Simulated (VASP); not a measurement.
# BaTe (R-3m) in VASP: single point with LDA

Aim: the single point of BaTe with LDA.

Everything below comes from runs of VASP 6.6.1. Logs are shortened: lines on timing, memory, paths and dates and some standing lists are left out, and cuts for length are marked.

## (1) The cell of the first run

The structure is trigonal, space group R-3m (No. 166). The conventional cell has a = 5.849 Å, b = 5.849 Å, c = 7.056 Å, α = 90.00°, β = 90.00°, γ = 120.00°. Ba (site symmetry -3m) is surrounded by 8 Te at 3.53 to 3.58 Å. Around Te (site symmetry -3m) lie 8 Ba at 3.53 to 3.58 Å.

The cell comes from a database or a generator and needn't be the stable form of this composition.

## (2) Single point, LDA (strain trig of -0.005)

The input, INCAR:

```
SYSTEM = BaTe
ALGO = Normal
EDIFF = 1E-7
ENCUT = 520
ISIF = 2
ISMEAR = 0
LASPH = .TRUE.
LCHARG = .FALSE.
LREAL = .FALSE.
LWAVE = .FALSE.
NBANDS = 15
NELM = 100
PREC = Accurate
SIGMA = 0.01
```

The input, KPOINTS:

```
k-points
0
G
  8 8 8
  0 0 0
```

The input, POSCAR:

```
BaTe
1.0
    4.1149485550     -0.0205747428     -0.0205747428
   -0.0205747428      4.1149485550     -0.0205747428
   -0.0205747428     -0.0205747428      4.1149485550
Ba Te
1 1
Direct
    0.0000000000      0.0000000000      0.0000000000
    0.5000000000      0.5000000000      0.5000000000
```

Potentials or basis: VASP PAW LDA potentials, release 64 (Ba_sv, Te).

On the command line:

```console
$ cat potpaw_LDA.64/Ba_sv/POTCAR potpaw_LDA.64/Te/POTCAR > POTCAR
$ mpirun -np 1 vasp_std > vasp.out
```

OUTCAR:

```text
SYSTEM = BaTe
   EDIFF = 1E-7
   ENCUT = 520
   ISIF = 2
   ISMEAR = 0
   LASPH = .TRUE.
   LREAL = .FALSE.
   NELM = 100
   PREC = Accurate

 ion  position               nearest neighbor table
   1  0.000  0.000  0.000-   2 3.53   2 3.53   2 3.58   2 3.58   2 3.58   2 3.58   2 3.58   2 3.58

   2  0.500  0.500  0.500-   1 3.53   1 3.53   1 3.58   1 3.58   1 3.58   1 3.58   1 3.58   1 3.58

  LATTYP: Found a trigonal (rhomboedric) cell.
 ALAT       =     4.1150514274
 COS(alpha) =    -0.0099745013

  Lattice vectors:

 A1 = (   4.1149485550,  -0.0205747428,  -0.0205747428)
 A2 = (  -0.0205747428,   4.1149485550,  -0.0205747428)
 A3 = (  -0.0205747428,  -0.0205747428,   4.1149485550)

Analysis of symmetry for initial positions (statically):
=====================================================================
 Subroutine PRICEL returns:
 Original cell was already a primitive cell.

 Routine SETGRP: Setting up the symmetry group for a
 trigonal (rhombohedral) supercell.

 Subroutine GETGRP returns: Found 12 space group operations
 (whereof 12 operations were pure point group operations)
 out of a pool of 12 trial point group operations.

The static configuration has the point symmetry D_3d.

Analysis of symmetry for dynamics (positions and initial velocities):
=====================================================================
 Subroutine PRICEL returns:
 Original cell was already a primitive cell.

 Routine SETGRP: Setting up the symmetry group for a
 trigonal (rhombohedral) supercell.

 Subroutine GETGRP returns: Found 12 space group operations
 (whereof 12 operations were pure point group operations)
 out of a pool of 12 trial point group operations.

The dynamic configuration has the point symmetry D_3d.

 Subroutine INISYM returns: Found 12 space group operations
 (whereof 12 operations are pure point group operations),
 and found     1 'primitive' translations

----------------------------------------------------------------------------------------

                                     Primitive cell

  volume of cell :      69.6724

  direct lattice vectors                    reciprocal lattice vectors
     4.114948555 -0.020574743 -0.020574743     0.243028616  0.001221249  0.001221249
    -0.020574743  4.114948555 -0.020574743     0.001221249  0.243028616  0.001221249
    -0.020574743 -0.020574743  4.114948555     0.001221249  0.001221249  0.243028616

  length of vectors
     4.115051427  4.115051427  4.115051427     0.243034753  0.243034753  0.243034753

  position of ions in fractional coordinates (direct lattice)
     0.000000000  0.000000000  0.000000000
     0.500000000  0.500000000  0.500000000

  ion indices of the primitive-cell ions
   primitive index   ion index
                 1           1
                 2           2

----------------------------------------------------------------------------------------

 KPOINTS: k-points

Automatic generation of k-mesh.
 Grid dimensions read from file:
 generate k-points for:    8    8    8

 Generating k-lattice:

  Cartesian coordinates                     Fractional coordinates (reciprocal lattice)
     0.030378577  0.000152656  0.000152656     0.125000000 -0.000000000 -0.000000000
     0.000152656  0.030378577  0.000152656    -0.000000000  0.125000000 -0.000000000
     0.000152656  0.000152656  0.030378577    -0.000000000 -0.000000000  0.125000000

  Length of vectors
     0.030379344  0.030379344  0.030379344

  Shift w.r.t. Gamma in fractional coordinates (k-lattice)
     0.000000000  0.000000000  0.000000000

 Subroutine IBZKPT returns following result:
 ===========================================

 Found     65 irreducible k-points:

 Following reciprocal coordinates:
            Coordinates               Weight
  0.000000  0.000000  0.000000      1.000000
  0.125000 -0.000000 -0.000000      6.000000
  0.250000 -0.000000 -0.000000      6.000000
  0.375000 -0.000000 -0.000000      6.000000
  0.500000 -0.000000 -0.000000      3.000000
  0.125000  0.125000 -0.000000      6.000000
[... 16 lines left out ...]
  0.250000  0.125000  0.125000      6.000000
  0.375000  0.125000  0.125000      6.000000
 [... further k-points ...]
   k-points           NKPTS =     65   k-points in BZ     NKDIM =     65   number of bands    NBANDS=     15
   number of dos      NEDOS =    301   number of ions     NIONS =      2
   total plane-waves  NPLWV =  32768
   dimension x,y,z NGX =    32 NGY =   32 NGZ =   32
   dimension x,y,z NGXF=    64 NGYF=   64 NGZF=   64
   ions per type =               1   1
   NGX,Y,Z   is equivalent  to a cutoff of  12.93, 12.93, 12.93 a.u.
   NGXF,Y,Z  is equivalent  to a cutoff of  25.86, 25.86, 25.86 a.u.
 SYSTEM =  BaTe
   PREC   = accura    normal or accurate (medium, high low for compatibility)
   ISTART =      0    job   : 0-new  1-cont  2-samecut
   ICHARG =      2    charge: 1-file 2-atom 10-const
   ISPIN  =      1    spin polarized calculation?
   LNONCOLLINEAR =      F non collinear calculations
   LSORBIT =      F    spin-orbit coupling
   LASPH  =      T    aspherical Exc in radial PAW
   ENCUT  =  520.0 eV  38.22 Ry    6.18 a.u.   7.65  7.65  7.65*2*pi/ulx,y,z
   NELM   =    100;   NELMIN=  2; NELMDL= -5     # of ELM steps
   EDIFF  = 0.1E-06   stopping-criterion for ELM
   LREAL  =      F    real-space projection
   EDIFFG = 0.1E-05   stopping-criterion for IOM
   NSW    =      0    number of steps for IOM
   IBRION =     -1    ionic relax: 0-MD 1-quasi-New 2-CG
   NFREE  =      0    steps in history (QN), initial steepest desc. (CG)
   ISIF   =      2    stress and relaxation
   ISYM   =      2    0-nonsym 1-usesym 2-fastsym
   POTIM  = 0.5000    time-step for ionic-motion
   TEBEG  =    0.0;   TEEND  =   0.0 temperature during run
   PSTRESS=    0.0 pullay stress
   NELECT =      16.0000    total number of electrons
   NUPDOWN=      -1.0000    fix difference up-down
   EMIN   =  10.00;   EMAX   =-10.00  energy-range for DOS
   EFERMI =   0.00;   METHOD = LEGACY
   ISMEAR =     0;   SIGMA  =   0.01  broadening in eV -4-tet -1-fermi 0-gaus
   EFERMI_NEDOS =   21; number of points for ismear=-14 and -15
   IALGO  =     38    algorithm
   IMIX   =      4    mixing-type and parameters
     AMIX     =   0.40;   BMIX     =  1.00
     AMIX_MAG =   1.60;   BMIX_MAG =  1.00
  volume/ion in A,a.u.               =      34.84       235.09
  Fermi-wavevector in a.u.,A,eV,Ry     =   1.002524  1.894495 13.674586  1.005054
  Thomas-Fermi vector in A             =   2.135016
   LORBIT       =      0    0 simple, 1 ext, 2 COOP (PROOUT), +10 PAW based schemes
   GGA     = CA    functional components
   LHFCALC =     F    Hartree Fock is set to
   AEXX    =    0.0000 exact exchange contribution
   IVDW    =     0    specifies the selected vdW correction
   LEPSILON=     F    determine dielectric tensor
   LRPA    =     F    only Hartree local field effects (RPA)
 non-spin polarized calculation
 Gauss-broadening in eV      SIGMA  =   0.01
  energy-cutoff  :      520.00
  volume of cell :       69.67
 maximum number of plane-waves:      1888
   NGX = 15   NGY = 15   NGZ = 15

 number of electron      16.0000000 magnetization

 Free energy of the ion-electron system (eV)
  ---------------------------------------------------
  ext. energy  EPLUGINS =         0.00000000
  ---------------------------------------------------
  free energy    TOTEN  =        -9.37419049 eV

  energy without entropy =       -9.37419049  energy(sigma->0) =       -9.37419049

 E-fermi :   4.5878     XC(G=0):  -9.4901

 val. band max:        4.4675059231   @ k =   0.5000   0.5000  -0.0000
 cond. band min:       4.8607491258   @ k =   0.0000   0.0000   0.0000
 fundamental gap:      0.3932432028
 Fermi energy:         4.5877564706

 k-point     1 :       0.0000    0.0000    0.0000
  band No.  band energies     occupation
      1     -23.4303      2.00000
      2      -8.4708      2.00000
      3      -8.4601      2.00000
      4      -8.4601      2.00000
      5      -6.3131      2.00000
      6       4.0975      2.00000
      7       4.0975      2.00000
      8       4.1004      2.00000
      9       4.8607      0.00000
     10       4.8607      0.00000
     11       7.2293      0.00000
     12       9.1492      0.00000
     13       9.2255      0.00000
     14       9.2255      0.00000
     15      13.2084      0.00000

 k-point     2 :       0.1250   -0.0000   -0.0000
  band No.  band energies     occupation
      1     -23.4239      2.00000
      2      -8.6254      2.00000
      3      -8.4554      2.00000
      4      -8.4489      2.00000
      5      -6.1357      2.00000
      6       3.1603      2.00000
      7       3.9855      2.00000
      8       4.0002      2.00000
      9       4.9571      0.00000
     10       5.5496      0.00000
     11       7.9134      0.00000
     12       9.2404      0.00000
     13       9.2760      0.00000
     14       9.2862      0.00000
     15      12.0750      0.00000

 k-point     3 :       0.2500   -0.0000   -0.0000
  band No.  band energies     occupation
      1     -23.4086      2.00000
      2      -8.9512      2.00000
      3      -8.4272      2.00000
      4      -8.4216      2.00000
      5      -5.7511      2.00000
      6       1.9219      2.00000
      7       3.7217      2.00000
      8       3.7700      2.00000
      9       5.2230      0.00000
     10       6.7386      0.00000
     11       9.0986      0.00000
     12       9.4281      0.00000
     13       9.5007      0.00000
     14       9.5834      0.00000
     15      10.6463      0.00000
[... 343 lines left out ...]
 k-point    23 :       0.2500    0.1250    0.1250
  band No.  band energies     occupation
      1     -23.3963      2.00000
      2      -8.9119      2.00000
      3      -8.5477      2.00000
      4      -8.4991      2.00000
      5      -5.6199      2.00000
      6       2.0462      2.00000
      7       3.1751      2.00000
      8       3.3465      2.00000
      9       5.9808      0.00000
     10       7.1076      0.00000
     11       8.0632      0.00000
     12       9.1947      0.00000
     13       9.3136      0.00000
     14      10.7539      0.00000
     15      11.5011      0.00000

 k-point    24 :       0.3750    0.1250    0.1250
  band No.  band energies     occupation
      1     -23.3811      2.00000
      2      -9.1465      2.00000
      3      -8.5053      2.00000
      4      -8.4684      2.00000
      5      -5.4035      2.00000
      6       1.2967      2.00000
      7       3.0012      2.00000
      8       3.5079      2.00000
      9       6.0469      0.00000
     10       7.8639      0.00000
     11       8.4366      0.00000
     12       9.4000      0.00000
     13       9.8249      0.00000
     14      10.5502      0.00000
     15      10.7313      0.00000

 [... further k-points ...]
[... 5 lines left out ...]
  --------------------------------------------------------------------------------------
  -------------------------------------------------------------------------------------
  Total        0.3320231      0.3320231      0.3320231      0.0646731      0.0646731      0.0646731
  in kB        7.6351642      7.6351642      7.6351642      1.4872151      1.4872151      1.4872151
  external PRESSURE =       7.6351642 kB  Pullay stress =       0.0000000 kB

 VOLUME and BASIS-vectors are now :
 -----------------------------------------------------------------------------
  energy-cutoff  :      520.00
  volume of cell :       69.67
      direct lattice vectors                 reciprocal lattice vectors
     4.114948555 -0.020574743 -0.020574743     0.243028616  0.001221249  0.001221249
    -0.020574743  4.114948555 -0.020574743     0.001221249  0.243028616  0.001221249
    -0.020574743 -0.020574743  4.114948555     0.001221249  0.001221249  0.243028616

 POSITION                                       TOTAL-FORCE (eV/Angst)
 -----------------------------------------------------------------------------------
      0.00000      0.00000      0.00000         0.000000     -0.000000      0.000000
      2.03690      2.03690      2.03690        -0.000000      0.000000      0.000000
 -----------------------------------------------------------------------------------
    total drift:                                0.000000      0.000000     -0.000000

  FREE ENERGIE OF THE ION-ELECTRON SYSTEM (eV)
  ---------------------------------------------------
  free  energy   TOTEN  =        -9.3741904949 eV

  energy  without entropy=       -9.3741904949  energy(sigma->0) =       -9.37419049
```

Run time: 24 s. Hardware: 1 thread of Intel Xeon Platinum 8488C (Sapphire Rapids), shared host; peak memory 0.18 GiB.

Results:

- Free energy: -9.3742 eV
- Pressure: 0.8 GPa
- Band gap on the k mesh: 0.39 eV, indirect (least direct gap 0.73 eV)

Levels at points of the mesh, in eV from the valence-band top:
```csv
k point,band 6,band 7,band 8,band 9,band 10,band 11
"(0.00, 0.00, 0.00)",-0.37,-0.37,-0.37,0.39,0.39,2.76
"(0.50, 0.00, 0.00)",-3.82,-1.09,-1.01,1.28,4.68,5.14
"(0.50, 0.50, 0.00)",-2.21,-2.17,0.00,0.73,2.55,2.83
"(0.50, 0.50, 0.50)",-3.38,-3.38,-3.36,4.98,4.98,5.15
```

Caveat: spin-orbit coupling is left out, which moves the levels of the heavy elements. A k mesh can miss the band edges.
